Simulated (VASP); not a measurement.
InNi3N: electron localisation function with r2SCAN+rVV10

Crystal: InNi3N.

```
CELL_PARAMETERS angstrom
3.83986 0.00000 0.00000
0.00000 3.83986 0.00000
0.00000 0.00000 3.83986
ATOMIC_POSITIONS crystal
In 0.00000 0.00000 0.00000
Ni 0.00000 0.50000 0.50000
Ni 0.50000 0.00000 0.50000
Ni 0.50000 0.50000 0.00000
N 0.50000 0.50000 0.50000
```

The cell comes from a database or a generator and needn't be the stable form of this composition.

```json
{"Program": "VASP 6.6.1", "Task": "electron localisation function", "Functional": "r2SCAN", "Dispersion": "rVV10", "Potentials or basis": "VASP PAW PBE potentials, release 64 (In_d, Ni, N_h)", "Cutoff": "900 eV", "k mesh": "7 × 7 × 7", "Occupations": "gaussian, width 0.05 eV", "Spin": "collinear spin, ferromagnetic start", "Starting moments": "[0.0, 1.0, 1.0, 1.0, 0.0] μB", "Further INCAR settings": "ALGO = Normal; EDIFF = 1e-06"}
```

- Pressure: -1.4 GPa
- Band gap on the k mesh: none (metal or under the smearing width)
- Net moment: 0.00 μB per cell
- Valence electrons inside the program's atomic spheres: In 11.60; Ni 9.48; N 2.19

Levels at points of the mesh, in eV from the Fermi level:
Spin up:
| k point | band 22 | band 23 | band 24 | band 25 | band 26 | band 27 |
| --- | --- | --- | --- | --- | --- | --- |
| (0.00, 0.00, 0.00) | -1.03 | -1.03 | -0.80 | 1.02 | 2.55 | 2.55 |
Spin down:
```tsv
k point	band 22	band 23	band 24	band 25	band 26	band 27
(0.00, 0.00, 0.00)	-1.03	-1.03	-0.80	1.02	2.55	2.55
```

Wall time 7 min on 1 thread of AMD EPYC 9R45 96-Core Processor (Zen 5), on a shared host, peak memory 0.6 GiB.

Caveat: the cutoff is under 1.25 times the usual one of these potentials, so pressure, stress and relaxed cells hold a basis-set (Pulay) error; the PAW data sets were made with another functional, which shifts forces and pressure a little; pairwise dispersion overbinds metals, which lowers pressure and volume. 
